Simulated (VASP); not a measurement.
# Lattice of Zr2Ni across functionals and dispersion corrections, part 3 of 3

How close do the usual functionals, with and without dispersion, come to the cell of Zr2Ni? The start is a cell from a database of measured crystal structures.

VASP 6.6.1, plane waves and PAW; the level of theory is named at each step.

So far. Step 3 (Relaxation with LDA): It ends at 17.20 Å³/atom, -6.9 % from the start, with -0.02 GPa left. The conventional cell has a = 6.378 and c = 5.073 Å. Step 4 (Relaxation with PBE): It ends at 18.46 Å³/atom, under 0.05 % from the start, with 0.00 GPa left. The conventional cell has a = 6.503 and c = 5.238 Å.

## Step 5: Relaxation with r2SCAN

This step: r2SCAN, spin-polarised from a ferromagnetic start; plane waves and PAW (Zr_sv, Ni) (VASP 6.6.1).

r2SCAN adds the kinetic-energy density, costs more than a GGA and is run with LASPH.

Input file INCAR:

```
SYSTEM = Zr2Ni
PREC = Accurate
ENCUT = 520
EDIFF = 1E-06
NELM = 100
ISMEAR = -1
SIGMA = 0.05
LREAL = .FALSE.
ALGO = Normal
METAGGA = R2SCAN
LASPH = .TRUE.
NBANDS = 47
ISPIN = 2
MAGMOM = 0 0 0 0 1 1
LMAXMIX = 4
LORBIT = 11
LWAVE = .FALSE.
LCHARG = .FALSE.
KPAR = 2
IBRION = 2
NSW = 60
ISIF = 3
EDIFFG = -0.01
```

Input file POSCAR:

```
Zr2Ni
1.0
   -3.2437500000      3.2437500000      2.6328000000
    3.2437500000     -3.2437500000      2.6328000000
    3.2437500000      3.2437500000     -2.6328000000
Zr Ni
4 2
Direct
    0.6641000000      0.1641000000      0.8282000000
    0.1641000000      0.3359000000      0.5000000000
    0.3359000000      0.8359000000      0.1718000000
    0.8359000000      0.6641000000      0.5000000000
    0.2500000000      0.2500000000      0.0000000000
    0.7500000000      0.7500000000      0.0000000000
```

Input file KPOINTS:

```
Automatic mesh
0
Gamma
7 7 7
0 0 0
```

PAW data sets: Zr_sv and Ni (PBE family, release 64).

Launch:

```sh
mpirun -np 2 vasp_std
```

What it wrote:

```text
[banner, memory and clock lines left out]
running    2 mpi-ranks, on    1 nodes
[...]
[... a notice as in an earlier step ...]

 LDA part: xc-table for (None), standard interpolation
 POSCAR, INCAR and KPOINTS ok, starting setup
[...]
entering main loop
       N       E                     dE             d eps       ncg     rms          rms(c)
DAV:   1     0.767762591650E+03    0.76776E+03   -0.32940E+04  7520   0.166E+03
DAV:   2    -0.487967036641E+02   -0.81656E+03   -0.78728E+03  8021   0.482E+02
DAV:   3    -0.137294215524E+03   -0.88498E+02   -0.83196E+02 10920   0.151E+02
DAV:   4    -0.148808147509E+03   -0.11514E+02   -0.11269E+02 12012   0.428E+01
[...]
DAV:  16    -0.116804404651E+03    0.97877E-06   -0.30796E-05  9929   0.331E-02    0.166E-02
DAV:  17    -0.116804403562E+03    0.10893E-05   -0.55015E-06  7737   0.177E-02    0.666E-03
DAV:  18    -0.116804403238E+03    0.32353E-06   -0.25832E-06  6381   0.106E-02
   1 F= -.11680440E+03 E0= -.11677999E+03  d E =-.116804E+03  mag=    -0.0002
[... from here on, the cycles between the ionic steps are left out ...]
   2 F= -.11680383E+03 E0= -.11677964E+03  d E =0.568941E-03  mag=     0.0000
   3 F= -.11680755E+03 E0= -.11678324E+03  d E =-.314204E-02  mag=     0.0000
   4 F= -.11680754E+03 E0= -.11678324E+03  d E =-.313929E-02  mag=     0.0000
[...]
reached required accuracy - stopping structural energy minimisation
```

Elapsed: 20 min, on 2 MPI ranks of Intel Xeon 6975P-C (Granite Rapids), shared host; peak memory 0.99 GiB; 36 min of CPU time.

OUTCAR, selected parts (step 5):

```text
  Total       -0.0007828     -0.0007828     -0.0333422      0.0000000      0.0000000      0.0000000
  in kB       -0.0114170     -0.0114170     -0.4862860      0.0000000      0.0000000      0.0000000
  external PRESSURE =      -0.1697067 kB  Pullay stress =       0.0000000 kB

 POSITION                                       TOTAL-FORCE (eV/Angst)
 -----------------------------------------------------------------------------------
      1.06197      4.29619     -0.00000         0.006986      0.006986      0.000000
      2.17225      1.06197      0.00000        -0.006986      0.006986      0.000000
      2.17225     -1.06197      2.62551        -0.006986     -0.006986     -0.000000
      1.06197      2.17225      2.62551         0.006986     -0.006986      0.000000
      0.00000      0.00000      1.31275         0.000000     -0.000000      0.000000
      0.00000      0.00000      3.93826         0.000000      0.000000      0.000000
 -----------------------------------------------------------------------------------
    total drift:                                0.000000     -0.000000     -0.000000

  FREE ENERGIE OF THE ION-ELECTRON SYSTEM (eV)
  ---------------------------------------------------
  free  energy   TOTEN  =      -116.8075425275 eV

  energy  without entropy=     -116.7589353162  energy(sigma->0) =     -116.78323892

 magnetization (x)
# of ion       s       p       d       tot
------------------------------------------
    1        0.000   0.000   0.000   0.000
    2        0.000   0.000   0.000   0.000
    3        0.000   0.000   0.000   0.000
    4        0.000   0.000   0.000   0.000
    5       -0.000   0.000  -0.000  -0.000
    6       -0.000   0.000  -0.000  -0.000
--------------------------------------------------
tot          0.000   0.000   0.000   0.000

[... 2 parts as in an earlier step ...]

[... 2 further parts left out ...]
[key lines of the parts left out:]
E-fermi :   9.3807
```

Relaxation path:

| step | energy less that of the first step (eV) | largest force (eV/Å) | pressure (GPa) | volume (Å³) |
| --- | --- | --- | --- | --- |
| 1 | 0.0000 | 0.0300 | -1.05 | 110.81 |
| 2 | 0.0006 | 0.0120 | 1.20 | 108.87 |
| 3 | -0.0031 | 0.0102 | 0.00 | 109.87 |
| 4 | -0.0031 | 0.0099 | -0.02 | 109.85 |

| conventional cell, symmetrised | before | after | change |
| --- | --- | --- | --- |
| a (Å) | 6.487 | 6.468 | -0.3 % |
| b (Å) | 6.487 | 6.468 | -0.3 % |
| c (Å) | 5.266 | 5.251 | -0.3 % |
| volume (Å³/atom) | 18.47 | 18.31 | -0.9 % |

Final coordinates:

```
Zr Ni
1.0
    -3.23422    3.23422    2.62551
     3.23422   -3.23422    2.62551
     3.23422    3.23422   -2.62551
Zr Ni
4 2
Cartesian
  1.0620 4.2962 0.0000
  2.1723 1.0620 0.0000
  2.1723 -1.0620 2.6255
  1.0620 2.1723 2.6255
  0.0000 0.0000 1.3128
  0.0000 0.0000 3.9383
```

It ends at 18.31 Å³/atom, -0.9 % from the start, with -0.02 GPa left. The conventional cell has a = 6.468 and c = 5.251 Å.

## Step 6: Relaxation with PBEsol + D3(BJ)

This step: PBEsol with D3(BJ), spin-polarised from a ferromagnetic start; plane waves and PAW (Zr_sv, Ni) (VASP 6.6.1).

A dispersion term adds the long-range attraction that semilocal functionals lack. D3 with Becke-Johnson damping keeps a finite attraction at short range.

Edit INCAR of step 5 so:

```diff
@@ -9,4 +9,4 @@
 ALGO = Normal
-METAGGA = R2SCAN
-LASPH = .TRUE.
+GGA = PS
+IVDW = 12
 NBANDS = 47
@@ -14,2 +14,3 @@
 MAGMOM = 0 0 0 0 1 1
+LASPH = .TRUE.
 LMAXMIX = 4
```

POSCAR is that of step 5.

KPOINTS is that of step 5.

Launch:

```sh
mpirun -np 2 vasp_std
```

What it wrote:

```text
[banner, memory and clock lines left out]
running    2 mpi-ranks, on    1 nodes
[...]
[... a notice as in an earlier step ...]

 LDA part: xc-table for (Slater+PW92), standard interpolation
 POSCAR, INCAR and KPOINTS ok, starting setup
[...]
entering main loop
       N       E                     dE             d eps       ncg     rms          rms(c)
[... 18 cycles as in an earlier step ...]
   1 F= -.53871175E+02 E0= -.53842407E+02  d E =-.538712E+02  mag=     0.0000
[... from here on, the cycles between the ionic steps are left out ...]
   2 F= -.53797765E+02 E0= -.53773380E+02  d E =0.734108E-01  mag=     0.0000
   3 F= -.54146647E+02 E0= -.54119697E+02  d E =-.275472E+00  mag=    -0.0000
   4 F= -.54146735E+02 E0= -.54119816E+02  d E =-.275559E+00  mag=    -0.0000
   5 F= -.54153470E+02 E0= -.54126120E+02  d E =-.673492E-02  mag=    -0.0000
   6 F= -.54159099E+02 E0= -.54131729E+02  d E =-.123645E-01  mag=    -0.0000
   7 F= -.54159217E+02 E0= -.54131947E+02  d E =-.124820E-01  mag=    -0.0000
   8 F= -.54159213E+02 E0= -.54131923E+02  d E =-.124785E-01  mag=    -0.0000
[...]
reached required accuracy - stopping structural energy minimisation
```

The job ended after 12 min (2 MPI ranks; peak memory 0.99 GiB; 21 min of CPU time).

Parts of OUTCAR (step 6):

```text
 Edisp (eV)   -3.52243

 Edisp (eV)   -3.52218

  Total       0.05265     0.05265     0.00253     0.00000     0.00000     0.00000
  in kB       0.82772     0.82772     0.03971     0.00000     0.00000     0.00000
  external pressure =        0.57 kB  Pullay stress =        0.00 kB

 POSITION                                       TOTAL-FORCE (eV/Angst)
 -----------------------------------------------------------------------------------
      1.02879      4.20557     -0.00000         0.000726      0.000726      0.000000
      2.14800      1.02879      0.00000        -0.000726      0.000726     -0.000000
      2.14800     -1.02879      2.52450        -0.000726     -0.000726      0.000000
      1.02879      2.14800      2.52450         0.000726     -0.000726      0.000000
      0.00000      0.00000      1.26225         0.000000     -0.000000      0.000000
      0.00000      0.00000      3.78674         0.000000     -0.000000      0.000000
 -----------------------------------------------------------------------------------
    total drift:                               -0.000000      0.000000     -0.000000

  FREE ENERGIE OF THE ION-ELECTRON SYSTEM (eV)
  ---------------------------------------------------
  free  energy   TOTEN  =       -54.1592133213 eV

  energy  without entropy=      -54.1046318066  energy(sigma->0) =      -54.13192256

 magnetization (x)
# of ion       s       p       d       tot
------------------------------------------
    1        0.000  -0.000  -0.000   0.000
    2        0.000  -0.000  -0.000   0.000
    3        0.000  -0.000  -0.000   0.000
    4        0.000  -0.000  -0.000   0.000
    5       -0.000  -0.000   0.000   0.000
    6       -0.000  -0.000   0.000   0.000
--------------------------------------------------
tot          0.000  -0.000   0.000   0.000

[... 2 parts as in an earlier step ...]

[... 2 further parts left out ...]
[key lines of the parts left out:]
E-fermi :  10.1643
```

After so large a change of volume the plane waves of the start cell no longer fit, so the final stress carries a basis-set error. Dispersion corrections of this kind ignore metallic screening and tend to overbind metals.

It ends at 16.98 Å³/atom, -8.0 % from the start, with 0.06 GPa left. The conventional cell has a = 6.354 and c = 5.049 Å. Against plain PBEsol, the dispersion term moves a by -1.2 % and c by -1.7 %.

## Step 7: The cells as a table

This step: relaxed cells at several levels; plane waves and PAW (VASP 6.6.1).

This step runs nothing: it gathers the runs above.

Lengths are those of the conventional cell; cost is the wall time of each run, as given at its step, times its ranks, without the set-up around it. Results by level, by row:

| level | volume (Å³/atom) | change from the start (%) | a (Å) | c (Å) | largest site moment (μB) | cost (core minutes) |
| --- | --- | --- | --- | --- | --- | --- |
| PBEsol | 17.7 | -4.2 | 6.429 | 5.138 | 0 | 24 |
| LDA | 17.2 | -6.9 | 6.378 | 5.073 | 0 | 34.9 |
| PBE | 18.46 | 0 | 6.503 | 5.238 | 0 | 26.3 |
| r2SCAN | 18.31 | -0.9 | 6.468 | 5.251 | 0 | 41 |
| PBEsol + D3(BJ) | 16.98 | -8 | 6.354 | 5.049 | 0 | 24.7 |

## Step 8: Summary of results

```json
{
 "volume, PBEsol": "17.70 Å³/atom",
 "volume, LDA": "17.20 Å³/atom",
 "volume, PBE": "18.46 Å³/atom",
 "volume, r2SCAN": "18.31 Å³/atom",
 "volume, PBEsol + D3(BJ)": "16.98 Å³/atom"
}
```

For Zr2Ni the levels give volumes between 16.98 Å³/atom (PBEsol + D3(BJ)) and 18.46 Å³/atom (PBE), a spread of 8.7 %, while the cost of the finished runs spans a factor of 1.7. Against the volume of the start, a cell from experiment, PBE comes nearest (under 0.05 %) and PBEsol + D3(BJ) lies farthest (-8.0 %); thermal expansion is in that cell alone. Within 2 % of it: PBE and r2SCAN. The costs hold the number of ionic steps as well as the price of the functional. Against the listed lengths the levels give a from -2.1 % to +0.2 % and c from -4.1 % to -0.3 %. All runs lost the moments they were started with, so they describe a non-magnetic state; an order that doesn't fit this cell would change the volume. Adding D3(BJ) to PBEsol changes the volume by -4.0 % (a by -1.2 % and c by -1.7 %). Pairwise corrections of the D and TS kind ignore the screening in a metal, so they may overbind here. Within 0.02 Å all end in space group I4/mcm; the runs can't lower the symmetry of the start. Only the typed magnetic starts were tried, so the magnetic ground state may differ and with it the other results. Each is a single relaxation on the plane waves of the start cell, so larger changes of volume carry a basis-set error that was not tested here. Zero-point and thermal expansion are not included.

[Lines on the potential files, build, host, timing and source positions are cut from VASP's logs without a mark.]

[Logs are printed without paths, hosts, clocks, repeated set-up lines and the standing remarks that a program may print on its own settings, such as how far it seeks lower states.]

[Hosts, paths, dates, database ids (printed as entryN), source tags and the programs' standing remarks are cut or masked in the printed files.]

[A measured line is paired with the nearest computed mode of its activity, which favours agreement.]

[In band tables of VASP the shares of atoms and orbitals are scaled to a sum of 1 inside the atoms' spheres.]
